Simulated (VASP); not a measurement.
# A VASP study of YSi2Ru2 (LDA): structure first, properties next, part 6 of 6

How well does LDA reproduce what experiment finds for YSi2Ru2? The cell is relaxed first, and properties follow on it. The start is a cell from a database of measured crystal structures.

VASP 6.6.1, plane waves and PAW; the level of theory is named at each step.

Still holding for the runs below: This run has no spin polarisation. Its electron count is odd, so without a moment it is a metal by construction.

So far. Step 7 (Band structure (LDA + SOC)): There is no gap at this level. Step 7 (Band structure (LDA + SOC)): Of the bands kept, 8 cross the Fermi level on this path (spinor bands, one electron each). The relaxed cell has a = 4.109, c = 9.426 Å (conventional setting).

The database entry behind the starting cell has ideal inner coordinates that were not refined, so it need not match the best structure at ambient conditions.

### 8. Vibrations at Γ (LDA) (continued)

Level of this step: LDA; plane waves and PAW (Y_sv, Si, Ru_pv) (VASP).

OUTCAR, selected parts (step 8):

```text
   k-points           NKPTS =     59   k-points in BZ     NKDIM =     59   number of bands    NBANDS=     29

   NELECT =      47.0000    total number of electrons

  Total        0.0939968      0.0939968     -0.0251099      0.0000000     -0.0000000      0.0000000
  in kB        1.8927803      1.8927803     -0.5056299      0.0000000     -0.0000000      0.0000000
  external PRESSURE =       1.0933102 kB  Pullay stress =       0.0000000 kB

 POSITION                                       TOTAL-FORCE (eV/Angst)
 -----------------------------------------------------------------------------------
      0.00000      0.00000      0.00000         0.000000      0.000000      0.000000
     -2.05442      2.05442     -1.23317         0.000000     -0.000000     -0.027407
      0.00000     -0.00000     -3.47968        -0.000000      0.000000      0.027407
     -2.05442     -0.00000     -2.35642         0.000000     -0.000000     -0.000000
      0.00000      2.05442     -2.35642        -0.000000      0.000000      0.000000
 -----------------------------------------------------------------------------------
    total drift:                               -0.000000      0.000000     -0.000000

 Eigenvectors and eigenvalues of the dynamical matrix
 ----------------------------------------------------

   1 f  =   12.434421 THz    78.127768 2PiTHz  414.767623 cm-1    51.424608 meV
             X         Y         Z           dx          dy          dz
      0.000000  0.000000  0.000000    -0.000000   -0.000000    0.000000
     -2.054424  2.054424 -1.233168    -0.000000    0.000000    0.707107
      0.000000 -0.000000 -3.479680     0.000000   -0.000000   -0.707107
     -2.054424 -0.000000 -2.356424    -0.000000   -0.000000   -0.000000
      0.000000  2.054424 -2.356424     0.000000    0.000000   -0.000000

   2 f  =   12.317246 THz    77.391538 2PiTHz  410.859094 cm-1    50.940012 meV
             X         Y         Z           dx          dy          dz
      0.000000  0.000000  0.000000     0.000000   -0.000000   -0.000000
     -2.054424  2.054424 -1.233168     0.370309    0.500515   -0.000000
      0.000000 -0.000000 -3.479680    -0.370309   -0.500515    0.000000
     -2.054424 -0.000000 -2.356424     0.199364   -0.269463   -0.000000
      0.000000  2.054424 -2.356424    -0.199364    0.269463    0.000000

   3 f  =   12.317246 THz    77.391538 2PiTHz  410.859094 cm-1    50.940012 meV
             X         Y         Z           dx          dy          dz
      0.000000  0.000000  0.000000    -0.000000   -0.000000   -0.000000
     -2.054424  2.054424 -1.233168     0.500515   -0.370309    0.000000
      0.000000 -0.000000 -3.479680    -0.500515    0.370309   -0.000000
     -2.054424 -0.000000 -2.356424     0.269463    0.199364   -0.000000
      0.000000  2.054424 -2.356424    -0.269463   -0.199364    0.000000

   4 f  =   11.977760 THz    75.258487 2PiTHz  399.535074 cm-1    49.536014 meV
             X         Y         Z           dx          dy          dz
      0.000000  0.000000  0.000000     0.050763    0.060239    0.000000
     -2.054424  2.054424 -1.233168    -0.411070   -0.487803   -0.000000
      0.000000 -0.000000 -3.479680    -0.411070   -0.487803   -0.000000
     -2.054424 -0.000000 -2.356424     0.193285    0.229364    0.000000
      0.000000  2.054424 -2.356424     0.193285    0.229364    0.000000

   5 f  =   11.977760 THz    75.258487 2PiTHz  399.535074 cm-1    49.536014 meV
             X         Y         Z           dx          dy          dz
      0.000000  0.000000  0.000000    -0.060239    0.050763    0.000000
     -2.054424  2.054424 -1.233168     0.487803   -0.411070   -0.000000
      0.000000 -0.000000 -3.479680     0.487803   -0.411070   -0.000000
     -2.054424 -0.000000 -2.356424    -0.229364    0.193285    0.000000
      0.000000  2.054424 -2.356424    -0.229364    0.193285    0.000000

   6 f  =   10.571089 THz    66.420113 2PiTHz  352.613582 cm-1    43.718493 meV
             X         Y         Z           dx          dy          dz
[...]
X         Y         Z           dx          dy          dz
      0.000000  0.000000  0.000000    -0.000000    0.000000   -0.000000
     -2.054424  2.054424 -1.233168     0.272266    0.195518    0.000000
      0.000000 -0.000000 -3.479680    -0.272266   -0.195518   -0.000000
     -2.054424 -0.000000 -2.356424    -0.505721    0.363166    0.000000
      0.000000  2.054424 -2.356424     0.505721   -0.363166   -0.000000

   9 f  =    5.610125 THz    35.249456 2PiTHz  187.133632 cm-1    23.201603 meV
             X         Y         Z           dx          dy          dz
      0.000000  0.000000  0.000000     0.000000    0.000000    0.000000
     -2.054424  2.054424 -1.233168     0.000000    0.000000   -0.000000
      0.000000 -0.000000 -3.479680    -0.000000   -0.000000   -0.000000
     -2.054424 -0.000000 -2.356424    -0.000000    0.000000   -0.707107
      0.000000  2.054424 -2.356424     0.000000   -0.000000    0.707107

  10 f  =    4.467894 THz    28.072609 2PiTHz  149.032917 cm-1    18.477718 meV
             X         Y         Z           dx          dy          dz
      0.000000  0.000000  0.000000    -0.000000    0.000000    0.862708
     -2.054424  2.054424 -1.233168     0.000000   -0.000000   -0.146705
      0.000000 -0.000000 -3.479680     0.000000   -0.000000   -0.146705
     -2.054424 -0.000000 -2.356424     0.000000   -0.000000   -0.326106
      0.000000  2.054424 -2.356424     0.000000   -0.000000   -0.326106

  11 f  =    4.366152 THz    27.433342 2PiTHz  145.639155 cm-1    18.056946 meV
             X         Y         Z           dx          dy          dz
      0.000000  0.000000  0.000000    -0.530470   -0.675670    0.000000
     -2.054424  2.054424 -1.233168     0.067453    0.085917   -0.000000
      0.000000 -0.000000 -3.479680     0.067453    0.085917   -0.000000
     -2.054424 -0.000000 -2.356424     0.213117    0.271451   -0.000000
      0.000000  2.054424 -2.356424     0.213117    0.271451   -0.000000

  12 f  =    4.366152 THz    27.433342 2PiTHz  145.639155 cm-1    18.056946 meV
             X         Y         Z           dx          dy          dz
      0.000000  0.000000  0.000000    -0.675670    0.530470   -0.000000
     -2.054424  2.054424 -1.233168     0.085917   -0.067453    0.000000
      0.000000 -0.000000 -3.479680     0.085917   -0.067453    0.000000
     -2.054424 -0.000000 -2.356424     0.271451   -0.213117    0.000000
      0.000000  2.054424 -2.356424     0.271451   -0.213117    0.000000

  13 f/i=    0.005554 THz     0.034894 2PiTHz    0.185245 cm-1     0.022967 meV
             X         Y         Z           dx          dy          dz
      0.000000  0.000000  0.000000    -0.000000    0.000000    0.504975
     -2.054424  2.054424 -1.233168    -0.000000    0.000000    0.284511
      0.000000 -0.000000 -3.479680    -0.000000    0.000000    0.284511
     -2.054424 -0.000000 -2.356424    -0.000000    0.000000    0.539957
      0.000000  2.054424 -2.356424    -0.000000    0.000000    0.539957

  14 f/i=    0.008018 THz     0.050380 2PiTHz    0.267459 cm-1     0.033161 meV
             X         Y         Z           dx          dy          dz
      0.000000  0.000000  0.000000     0.087097    0.498278    0.000000
     -2.054424  2.054424 -1.233168     0.049047    0.280593    0.000000
      0.000000 -0.000000 -3.479680     0.049047    0.280593    0.000000
     -2.054424 -0.000000 -2.356424     0.092873    0.531322    0.000000
      0.000000  2.054424 -2.356424     0.092873    0.531322    0.000000

  15 f/i=    0.008018 THz     0.050380 2PiTHz    0.267459 cm-1     0.033161 meV
             X         Y         Z           dx          dy          dz
      0.000000  0.000000  0.000000    -0.498278    0.087097   -0.000000
     -2.054424  2.054424 -1.233168    -0.280593    0.049047   -0.000000
      0.000000 -0.000000 -3.479680    -0.280593    0.049047   -0.000000
     -2.054424 -0.000000 -2.356424    -0.531322    0.092873   -0.000000
      0.000000  2.054424 -2.356424    -0.531322    0.092873   -0.000000

 ELASTIC MODULI CONTR FROM IONIC RELAXATION (kBar)
 Direction    XX          YY          ZZ          XY          YZ          ZX
 --------------------------------------------------------------------------------
 XX        -709.7107     38.0830    -78.9797      0.0000     -0.0000      0.0000
 YY          38.0830   -709.7107    -78.9797      0.0000     -0.0000      0.0000
 ZZ         -78.9797    -78.9797    -18.5752      0.0000     -0.0000      0.0000
 XY           0.0000      0.0000      0.0000     -0.0000      0.0000     -0.0000
 YZ          -0.0000     -0.0000     -0.0000      0.0000   -307.6534      0.0000
 ZX           0.0000      0.0000      0.0000     -0.0000      0.0000   -319.8097
 --------------------------------------------------------------------------------

[... 6 parts as in an earlier step ...]

[... 4 further parts left out ...]
```

Energies printed during the response cycles are not total energies of the cell.

This step gave:

```yaml
bands: 29
irreducible_k_points: 59
pressure_of_the_cell: 0.1093 GPa
largest_force_of_the_cell: 0.02741 eV/Å
fermi_energy: 8.782 eV
```

Modes at Γ, with each element's share of the kinetic energy:

| mode | frequency (cm⁻¹) | symmetry | Y % | Si % | Ru % |
| --- | --- | --- | --- | --- | --- |
| 1 | -0.3 | acoustic | 26 | 16 | 58 |
| 2 | -0.3 | acoustic | 26 | 16 | 58 |
| 3 | -0.2 | acoustic | 25 | 16 | 58 |
| 4 | 145.6 | Eu | 74 | 2 | 24 |
| 5 | 145.6 | Eu | 74 | 2 | 24 |
| 6 | 149.0 | A2u | 74 | 4 | 21 |
| 7 | 187.1 | Bg | 0 | 0 | 100 |
| 8 | 200.2 | Eg | 0 | 22 | 78 |
| 9 | 200.2 | Eg | 0 | 22 | 78 |
| 10 | 352.6 | A2u | 0 | 80 | 20 |
| 11 | 399.5 | Eu | 1 | 81 | 18 |
| 12 | 399.5 | Eu | 1 | 81 | 18 |
| 13 | 410.9 | Eg | 0 | 78 | 22 |
| 14 | 410.9 | Eg | 0 | 78 | 22 |
| 15 | 414.8 | A1g | 0 | 100 | 0 |

Displacements in mode 4 (145.6 cm⁻¹), the largest set to 1:
```
Y1  -1.00  0.79  0.00
Si2  0.23 -0.18  0.00
Si3  0.23 -0.18  0.00
Ru4  0.38 -0.30  0.00
Ru5  0.38 -0.30  0.00
```

Displacements in mode 7 (187.1 cm⁻¹), the largest set to 1:
```
Y1   0.00  0.00  0.00
Si2  0.00  0.00  0.00
Si3  0.00  0.00  0.00
Ru4  0.00  0.00 -1.00
Ru5  0.00  0.00  1.00
```

The three acoustic modes lie within 0.3 cm⁻¹ of zero, and all others are real. By the characters of their eigenvectors the optical modes sort into (cm⁻¹) Raman active: Bg 187, Eg 200, Eg 411, A1g 415; infrared active: Eu 146, A2u 149, A2u 353, Eu 400. B labels carry no number here, since it depends on the setting of the axes. With a centre of inversion no mode is active in both.

### 9. A single point (LDA), changed input

A single point gives energy, forces and stress at these settings. Some settings are moved from the usual, to see what they do.

INCAR

```
SYSTEM = YSi2Ru2
PREC = Accurate
ENCUT = 400
EDIFF = 1E-06
NELM = 100
ISMEAR = 1
SIGMA = 0.1
LREAL = On
ALGO = Normal
GGA = CA
NBANDS = 29
LASPH = .TRUE.
LORBIT = 11
LWAVE = .FALSE.
LCHARG = .FALSE.
KPAR = 4
ISIF = 2
```

POSCAR

```
YSi2Ru2
1.0
   -4.1088480977      0.0000000000      0.0000000000
    0.0000000000      4.1088480977      0.0000000000
    2.0544240489     -2.0544240489     -4.7128482149
Y Si Ru
1 2 2
Direct
    0.0000000000      0.0000000000      0.0000000000
    0.6308304285      0.6308304285      0.2616608569
    0.3691695715      0.3691695715      0.7383391431
    0.7500000000      0.2500000000      0.5000000000
    0.2500000000      0.7500000000      0.5000000000
```

KPOINTS

```
Automatic mesh
0
Gamma
6 6 6
0 0 0
```

PAW data sets: Y_sv, Si and Ru_pv (LDA family, release 64).

On the command line:

```sh
> mpirun -np 4 vasp_std
```

Log:

```text
[banner, memory and clock lines left out]
running    4 mpi-ranks, on    1 nodes
 distrk:  each k-point on    1 cores,    4 groups
 distr:  one band on    1 cores,    1 groups

 POSCAR found type information on POSCAR Y SiRu
 POSCAR found :  3 types and       5 ions
|                                                                             |
|               ----> ADVICE to this user running VASP <----                  |
|                                                                             |
|     You have a (more or less) 'small supercell' and for smaller cells       |
|     it is recommended to use the reciprocal-space projection scheme!        |
|     The real-space optimization is not efficient for small cells and it     |
|     is also less accurate ...                                               |
|     Therefore, set LREAL=.FALSE. in the INCAR file.                         |
|                                                                             |

 LDA part: xc-table for (Slater(with rela. corr.)+CA(PZ))
 , standard interpolation
 POSCAR, INCAR and KPOINTS ok, starting setup
 FFT: planning ... GRIDC
 FFT: planning ... GRID_SOFT
 FFT: planning ... GRID
 WAVECAR not read
 entering main loop
       N       E                     dE             d eps       ncg     rms          rms(c)
DAV:   1     0.341445114973E+03    0.34145E+03   -0.22764E+04  1812   0.132E+03
DAV:   2    -0.305887538305E+02   -0.37203E+03   -0.35989E+03  1884   0.395E+02
DAV:   3    -0.454391928033E+02   -0.14850E+02   -0.14394E+02  2454   0.705E+01
DAV:   4    -0.458907036782E+02   -0.45151E+00   -0.45085E+00  2509   0.963E+00
DAV:   5    -0.458964117754E+02   -0.57081E-02   -0.57074E-02  2290   0.115E+00    0.333E+01
DAV:   6    -0.438365244772E+02    0.20599E+01   -0.70140E+00  1956   0.165E+01    0.206E+01
DAV:   7    -0.437017016164E+02    0.13482E+00   -0.37698E+00  2580   0.101E+01    0.157E+01
DAV:   8    -0.434369670738E+02    0.26473E+00   -0.17018E+00  2005   0.827E+00    0.473E+00
DAV:   9    -0.434176558211E+02    0.19311E-01   -0.19114E-01  1994   0.256E+00    0.138E+00
DAV:  10    -0.434169910326E+02    0.66479E-03   -0.72135E-03  2072   0.541E-01    0.276E-01
DAV:  11    -0.434169944827E+02   -0.34501E-05   -0.74364E-04  2120   0.174E-01    0.207E-01
DAV:  12    -0.434169698272E+02    0.24656E-04   -0.19827E-04  2106   0.976E-02    0.554E-02
DAV:  13    -0.434169685655E+02    0.12617E-05   -0.18222E-05  2230   0.237E-02    0.282E-02
DAV:  14    -0.434169682392E+02    0.32630E-06   -0.18328E-06  1546   0.796E-03
   1 F= -.43416968E+02 E0= -.43418011E+02  d E =0.312916E-02
```

Run time: 22 s. Hardware: 4 MPI ranks of Intel Xeon Platinum 8259CL at 2.50GHz (Skylake/Cascade Lake), shared host; peak memory 0.67 GiB; 76 s of CPU time.

Parts of OUTCAR (step 9):

```text
   NELECT =      47.0000    total number of electrons

 E-fermi :   8.8592

 k-point     1 :       0.0000    0.0000    0.0000
  band No.  band energies     occupation
    ...
     20       8.0201      2.00000
     21       8.3751      2.00000
     22       8.4804      2.00000
     23       8.4826      2.00000
     24       8.6141      2.00288
     25       8.9176      0.17464
     26      10.3875     -0.00000
     27      11.9455      0.00000
     28      12.1665      0.00000
     29      12.1668      0.00000

  Total        5.3032871      5.3032871      0.2746166      0.0000000      0.0000000     -0.0000000
  in kB      106.7903710    106.7903710      5.5298549      0.0000000      0.0000000     -0.0000000
  external PRESSURE =      73.0368657 kB  Pullay stress =       0.0000000 kB

 POSITION                                       TOTAL-FORCE (eV/Angst)
 -----------------------------------------------------------------------------------
      0.00000      0.00000      0.00000         0.000000      0.000000      0.000000
     -2.05442      2.05442     -1.23317        -0.000000      0.000000      0.072846
      0.00000     -0.00000     -3.47968         0.000000     -0.000000     -0.072846
     -2.05442     -0.00000     -2.35642        -0.000000     -0.000000      0.000000
      0.00000      2.05442     -2.35642        -0.000000      0.000000      0.000000
 -----------------------------------------------------------------------------------
    total drift:                               -0.000000      0.000000     -0.000000

  FREE ENERGIE OF THE ION-ELECTRON SYSTEM (eV)
  ---------------------------------------------------
  free  energy   TOTEN  =       -43.4169682392 eV

  energy  without entropy=      -43.4200974027  energy(sigma->0) =      -43.41801129

[... 8 parts as in an earlier step ...]

[... 9 further parts left out ...]
```

The run converged; its settings lie outside those of the reference runs, so its numbers are set aside.

Against the sound run on this cell (band structure (LDA)) the energy at zero smearing moves by +308.4 meV an atom and the pressure by +7.31 GPa.

Settings moved from the usual: LREAL = On and SIGMA = 0.1.

### 10. Summary of results

```yaml
relaxed_volume: 15.91 Å³/atom
relaxed_conventional_cell_a_b_c: 4.109, 4.109, 9.426 Å
space_group_after_relaxing_within_0p02_a: I4/mmm (No. 139)
band_gap: none, a metal
dos_at_the_fermi_level: 2.44 states/eV/cell
band_gap_lda_soc: none, a metal
highest_zone_centre_mode: 415 cm⁻¹
```

**Reading.** With LDA, YSi2Ru2 relaxes to 15.91 Å³/atom in space group I4/mmm (held by the symmetry of the run) and comes out as a metal. Against the listed cell the volume lies -3.4 % (a -1.1 %, c -1.2 %). Band structure (LDA): Of the bands kept, 4 cross the Fermi level on this path. Band structure (LDA + SOC): Of the bands kept, 8 cross the Fermi level on this path (spinor bands, one electron each). Vibrations at Γ (LDA): The highest mode in this list at Γ, 414.8 cm⁻¹, is mostly motion of Si (100 % of the kinetic energy). The k-sampling is coarse for a metal, so the Fermi level, pressures and the shape of the cell carry errors. With an odd electron count and no spin the cell is a metal by construction. Modes at Γ alone can't show that the crystal is stable at other wave vectors. No search among competing phases was made, and a listed structure need not be the one stable at ambient conditions. All values are for a static lattice at zero temperature.

Computed beside measured:

| quantity | measured | LDA |
| --- | --- | --- |
| lattice constant a (Å) | 4.158 | 4.109 (-1.2 %) |
| lattice constant c (Å) | 9.546 | 9.426 (-1.3 %) |

Measured values from arxiv:2304.07871 (2023).

Verdict: The lattice constant a is off by -1.2 %: fair agreement. The lattice constant c is off by -1.3 %: fair agreement. The grades are ours: good and fair within 0.7 and 1.5 % for the lattice constant a and 0.8 and 2 % for the lattice constant c. For lattice constants the calculation has a static lattice, without zero-point motion or thermal expansion.

[Lines on the potential files, build, host, timing and source positions are cut from VASP's logs without a mark.]

[Logs are printed without paths, hosts, clocks, repeated set-up lines and the standing remarks that a program may print on its own settings, such as how far it seeks lower states.]

[Hosts, paths, dates, database ids (printed as entryN), source tags and the programs' standing remarks are cut or masked in the printed files.]

[A measured line is paired with the nearest computed mode of its activity, which favours agreement.]

[In band tables of VASP the shares of atoms and orbitals are scaled to a sum of 1 inside the atoms' spheres.]
